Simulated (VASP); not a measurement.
# Ag2Pd3 in VASP: reference runs

Reference runs on Ag2Pd3: the cell as given.

Program: VASP 6.6.1. These are calculated values, not measurements. Logs are shortened: lines on timing, memory, paths and dates and some standing lists are left out, and cuts for length are marked.

## 1. The undisturbed slab

The cell holds a slab with vacuum, 5 atoms: a = 2.814 Å, b = 2.814 Å, c = 24.358 Å, α = 90.00°, β = 90.00°, γ = 120.00°.

## 2. Single point, PBE (the (0 0 1) slab of AgPd, cut from the database cell, not relaxed)

INCAR

```
ALGO = Normal
DIPOL = 0.5 0.5 0.500
EDIFF = 1E-7
ENCUT = 520
GGA = PE
IDIPOL = 3
ISIF = 2
ISMEAR = -1
LASPH = T
LCHARG = T
LDIPOL = T
LELF = T
LREAL = F
LVACPOTAV = T
LVHAR = T
LWAVE = F
NBANDS = 34
NELM = 100
PREC = Accurate
SIGMA = 0.05
```

KPOINTS

```
k-points
0
Gamma
  11 11 1
```

POSCAR

```
Ag2Pd3
1.0
    2.8140808407      0.0000000000      0.0000000000
   -1.4070404203      2.4370654964      0.0000000000
    0.0000000000      0.0000000000     24.3579816200
Pd Ag
3 2
Direct
    0.6666666700      0.3333333400      0.3079072855
    0.6666666700      0.3333333400      0.5000000000
    0.6666666700      0.3333333400      0.6920927145
    0.0000000000      0.0000000000      0.4039536427
    0.0000000000      0.0000000000      0.5960463573
```

Potentials or basis: VASP PAW PBE potentials, release 64 (Pd, Ag).

Launch:

```sh
$ cat potpaw_PBE.64/Pd/POTCAR potpaw_PBE.64/Ag/POTCAR > POTCAR
$ mpirun -np 1 vasp_std > vasp.out
```

OUTCAR:

```text
EDIFF = 1E-7
   ENCUT = 520
   GGA = PE
   ISIF = 2
   ISMEAR = -1
   LASPH = T
   LREAL = F
   NELM = 100
   PREC = Accurate

 ion  position               nearest neighbor table
   1  0.667  0.333  0.308-   4 2.85   4 2.85   4 2.85
   2  0.667  0.333  0.500-   4 2.85   5 2.85   4 2.85   5 2.85   4 2.85   5 2.85
   3  0.667  0.333  0.692-   5 2.85   5 2.85   5 2.85
   4  0.000  0.000  0.404-   1 2.85   2 2.85   1 2.85   1 2.85   2 2.85   2 2.85
   5  0.000  0.000  0.596-   3 2.85   2 2.85   3 2.85   3 2.85   2 2.85   2 2.85

  LATTYP: Found a hexagonal cell.
 ALAT       =     2.8140808407
 C/A-ratio  =     8.6557504915

  Lattice vectors:

 A1 = (   2.8140808407,   0.0000000000,   0.0000000000)
 A2 = (  -1.4070404203,   2.4370654964,   0.0000000000)
 A3 = (   0.0000000000,   0.0000000000,  24.3579816200)

Analysis of symmetry for initial positions (statically):
=====================================================================
 Subroutine PRICEL returns:
 Original cell was already a primitive cell.

 Routine SETGRP: Setting up the symmetry group for a
 hexagonal supercell.

 Subroutine GETGRP returns: Found 12 space group operations
 (whereof 12 operations were pure point group operations)
 out of a pool of 24 trial point group operations.

The static configuration has the point symmetry D_3h.

Analysis of symmetry for dynamics (positions and initial velocities):
=====================================================================
 Subroutine PRICEL returns:
 Original cell was already a primitive cell.

 Routine SETGRP: Setting up the symmetry group for a
 hexagonal supercell.

 Subroutine GETGRP returns: Found 12 space group operations
 (whereof 12 operations were pure point group operations)
 out of a pool of 24 trial point group operations.

The dynamic configuration has the point symmetry D_3h.

 Subroutine INISYM returns: Found 12 space group operations
 (whereof 12 operations are pure point group operations),
 and found     1 'primitive' translations

----------------------------------------------------------------------------------------

                                     Primitive cell

  volume of cell :     167.0495

  direct lattice vectors                    reciprocal lattice vectors
     2.814080841  0.000000000  0.000000000     0.355355818  0.205164777  0.000000000
    -1.407040420  2.437065496  0.000000000     0.000000000  0.410329555  0.000000000
     0.000000000  0.000000000 24.357981620     0.000000000  0.000000000  0.041054305

  length of vectors
     2.814080841  2.814080841 24.357981620     0.410329555  0.410329555  0.041054305

  position of ions in fractional coordinates (direct lattice)
     0.666666670  0.333333340  0.307907286
     0.666666670  0.333333340  0.500000000
     0.666666670  0.333333340  0.692092714
     0.000000000  0.000000000  0.403953643
     0.000000000  0.000000000  0.596046357

  ion indices of the primitive-cell ions
   primitive index   ion index
                 1           1
                 2           2
                 3           3
                 4           4
                 5           5

----------------------------------------------------------------------------------------

 KPOINTS: k-points

Automatic generation of k-mesh.
 Grid dimensions read from file:
 generate k-points for:   11   11    1

 Generating k-lattice:

  Cartesian coordinates                     Fractional coordinates (reciprocal lattice)
     0.032305074  0.018651343  0.000000000     0.090909091  0.000000000  0.000000000
     0.000000000  0.037302687  0.000000000     0.000000000  0.090909091  0.000000000
     0.000000000  0.000000000  0.041054305     0.000000000  0.000000000  1.000000000

  Length of vectors
     0.037302687  0.037302687  0.041054305

  Shift w.r.t. Gamma in fractional coordinates (k-lattice)
     0.000000000  0.000000000  0.000000000

 Subroutine IBZKPT returns following result:
 ===========================================

 Found     16 irreducible k-points:

 Following reciprocal coordinates:
            Coordinates               Weight
  0.000000  0.000000  0.000000      1.000000
  0.090909 -0.000000  0.000000      6.000000
  0.181818 -0.000000  0.000000      6.000000
  0.272727 -0.000000  0.000000      6.000000
  0.363636 -0.000000  0.000000      6.000000
  0.454545 -0.000000  0.000000      6.000000
[... 8 lines left out ...]
  0.272727  0.272727  0.000000      6.000000
  0.363636  0.272727  0.000000      6.000000
   k-points           NKPTS =     16   k-points in BZ     NKDIM =     16   number of bands    NBANDS=     34
   number of dos      NEDOS =    301   number of ions     NIONS =      5
   total plane-waves  NPLWV = 110592
   dimension x,y,z NGX =    24 NGY =   24 NGZ =  192
   dimension x,y,z NGXF=    48 NGYF=   48 NGZF=  384
   ions per type =               3   2
   NGX,Y,Z   is equivalent  to a cutoff of  14.18, 14.18, 13.10 a.u.
   NGXF,Y,Z  is equivalent  to a cutoff of  28.36, 28.36, 26.21 a.u.
 SYSTEM =  unknown system
   PREC   = accura    normal or accurate (medium, high low for compatibility)
   ISTART =      0    job   : 0-new  1-cont  2-samecut
   ICHARG =      2    charge: 1-file 2-atom 10-const
   ISPIN  =      1    spin polarized calculation?
   LNONCOLLINEAR =      F non collinear calculations
   LSORBIT =      F    spin-orbit coupling
   LASPH  =      T    aspherical Exc in radial PAW
   ENCUT  =  520.0 eV  38.22 Ry    6.18 a.u.   5.23  5.23 45.29*2*pi/ulx,y,z
   NELM   =    100;   NELMIN=  2; NELMDL= -5     # of ELM steps
   EDIFF  = 0.1E-06   stopping-criterion for ELM
   LREAL  =      F    real-space projection
   EDIFFG = 0.1E-05   stopping-criterion for IOM
   NSW    =      0    number of steps for IOM
   IBRION =     -1    ionic relax: 0-MD 1-quasi-New 2-CG
   NFREE  =      0    steps in history (QN), initial steepest desc. (CG)
   ISIF   =      2    stress and relaxation
   ISYM   =      2    0-nonsym 1-usesym 2-fastsym
   POTIM  = 0.5000    time-step for ionic-motion
   TEBEG  =    0.0;   TEEND  =   0.0 temperature during run
   PSTRESS=    0.0 pullay stress
   NELECT =      52.0000    total number of electrons
   NUPDOWN=      -1.0000    fix difference up-down
   EMIN   =  10.00;   EMAX   =-10.00  energy-range for DOS
   EFERMI =   0.00;   METHOD = LEGACY
   ISMEAR =    -1;   SIGMA  =   0.05  broadening in eV -4-tet -1-fermi 0-gaus
   EFERMI_NEDOS =   21; number of points for ismear=-14 and -15
   IALGO  =     38    algorithm
   IMIX   =      4    mixing-type and parameters
     AMIX     =   0.40;   BMIX     =  1.00
     AMIX_MAG =   1.60;   BMIX_MAG =  1.00
  volume/ion in A,a.u.               =      33.41       225.46
  Fermi-wavevector in a.u.,A,eV,Ry     =   1.109501  2.096652 16.748661  1.230992
  Thomas-Fermi vector in A             =   2.246041
   LORBIT       =      0    0 simple, 1 ext, 2 COOP (PROOUT), +10 PAW based schemes
   GGA     = PE    functional components
[... 5 lines left out ...]
 non-spin polarized calculation
  energy-cutoff  :      520.00
  volume of cell :      167.05
 maximum number of plane-waves:      4529
 NGX is ok and might be reduce to    24
   NGX = 11   NGY = 11   NGZ = 91

 dipolmoment           0.000000      0.000000     -0.000000 electrons x Angstroem

 number of electron      52.0000006 magnetization

 dipolmoment           0.000000      0.000000      0.000000 electrons x Angstroem

 Free energy of the ion-electron system (eV)
  ---------------------------------------------------
  ext. energy  EPLUGINS =         0.00000000
  ---------------------------------------------------
  free energy    TOTEN  =       -20.28070615 eV

  energy without entropy =      -20.25147446  energy(sigma->0) =      -20.26609030

 E-fermi :   1.2565     XC(G=0):  -6.7200

 val. band max:        1.2509678950   @ k =   0.4545   0.0909   0.0000
 cond. band min:       1.3312908431   @ k =   0.2727   0.0909   0.0000
 fundamental gap:      0.0803229481
 Fermi energy:         1.2564958352

 k-point     1 :       0.0000    0.0000    0.0000
  band No.  band energies     occupation
      1      -5.4615      2.00000
      2      -4.9027      2.00000
      3      -4.1490      2.00000
      4      -3.7565      2.00000
      5      -3.4223      2.00000
      6      -2.8006      2.00000
[... 26 lines left out ...]
     33       6.7894      0.00000
     34       7.5321      0.00000

 k-point     2 :       0.0909   -0.0000    0.0000
  band No.  band energies     occupation
      1      -5.2170      2.00000
      2      -4.6682      2.00000
      3      -4.0054      2.00000
      4      -3.6147      2.00000
      5      -3.2346      2.00000
      6      -2.8782      2.00000
[... 26 lines left out ...]
     33       7.0032      0.00000
     34       7.6866      0.00000

 k-point     3 :       0.1818   -0.0000    0.0000
  band No.  band energies     occupation
      1      -4.5765      2.00000
      2      -4.1141      2.00000
      3      -3.7046      2.00000
      4      -3.3465      2.00000
      5      -3.0733      2.00000
      6      -2.9737      2.00000
[... 26 lines left out ...]
     33       7.6451      0.00000
     34       8.1643      0.00000
[... 408 lines left out ...]
 k-point    15 :       0.2727    0.2727    0.0000
  band No.  band energies     occupation
      1      -3.5963      2.00000
      2      -3.5482      2.00000
      3      -3.3605      2.00000
      4      -3.3053      2.00000
      5      -2.9781      2.00000
      6      -2.9381      2.00000
[... 26 lines left out ...]
     33       9.2962      0.00000
     34       9.4788      0.00000

 k-point    16 :       0.3636    0.2727    0.0000
  band No.  band energies     occupation
      1      -3.5280      2.00000
      2      -3.5066      2.00000
      3      -3.2781      2.00000
      4      -3.2065      2.00000
      5      -3.0119      2.00000
      6      -2.9485      2.00000
[... 26 lines left out ...]
     33       8.8978      0.00000
     34       9.3224      0.00000

------------------------ aborting loop because EDIFF is reached ----------------------------------------

  FORCE on cell =-STRESS in cart. coord.  units (eV):
  Direction    XX          YY          ZZ          XY          YZ          ZX
  --------------------------------------------------------------------------------------
  -------------------------------------------------------------------------------------
  Total       -1.0993453     -1.0993453      0.6150521     -0.0000000      0.0000000     -0.0000000
  in kB      -10.5438606    -10.5438606      5.8989869     -0.0000000      0.0000000     -0.0000000
  external PRESSURE =      -5.0629114 kB  Pullay stress =       0.0000000 kB

 VOLUME and BASIS-vectors are now :
 -----------------------------------------------------------------------------
  energy-cutoff  :      520.00
  volume of cell :      167.05
      direct lattice vectors                 reciprocal lattice vectors
     2.814080841  0.000000000  0.000000000     0.355355818  0.205164777  0.000000000
    -1.407040420  2.437065496  0.000000000     0.000000000  0.410329555  0.000000000
     0.000000000  0.000000000 24.357981620     0.000000000  0.000000000  0.041054305

 POSITION                                       TOTAL-FORCE (eV/Angst)
 -----------------------------------------------------------------------------------
      1.40704      0.81236      7.50000         0.000000      0.000000     -0.015361
      1.40704      0.81236     12.17899        -0.000000     -0.000000      0.000000
      1.40704      0.81236     16.85798         0.000000     -0.000000      0.015361
      0.00000      0.00000      9.83950        -0.000000     -0.000000     -0.108286
      0.00000      0.00000     14.51849        -0.000000     -0.000000      0.108286
 -----------------------------------------------------------------------------------
    total drift:                                0.000000     -0.000011      0.000000

  FREE ENERGIE OF THE ION-ELECTRON SYSTEM (eV)
  ---------------------------------------------------
  free  energy   TOTEN  =       -20.2807061506 eV

  energy  without entropy=      -20.2514744588  energy(sigma->0) =      -20.26609030

 vacuum level on the upper side and lower side of the slab         6.625         6.625
```

Wall time 1.8 min (1 thread of AMD EPYC 9R45 (Zen 5), shared host); peak memory 0.31 GiB.

What came out:

```yaml
Free_energy: -20.2807 eV
Largest_force: 0.108 eV/Å
Band_gap_on_the_k_mesh: none (metal or under the smearing width)
Work_function_of_the_upper_face: 5.37 eV
Work_function_of_the_lower_face: 5.37 eV
```

Forces on the atoms (eV/Å):
```
Pd   0.000  0.000 -0.015
Pd   0.000  0.000  0.000
Pd   0.000  0.000  0.015
Ag   0.000  0.000 -0.108
Ag   0.000  0.000  0.108
```
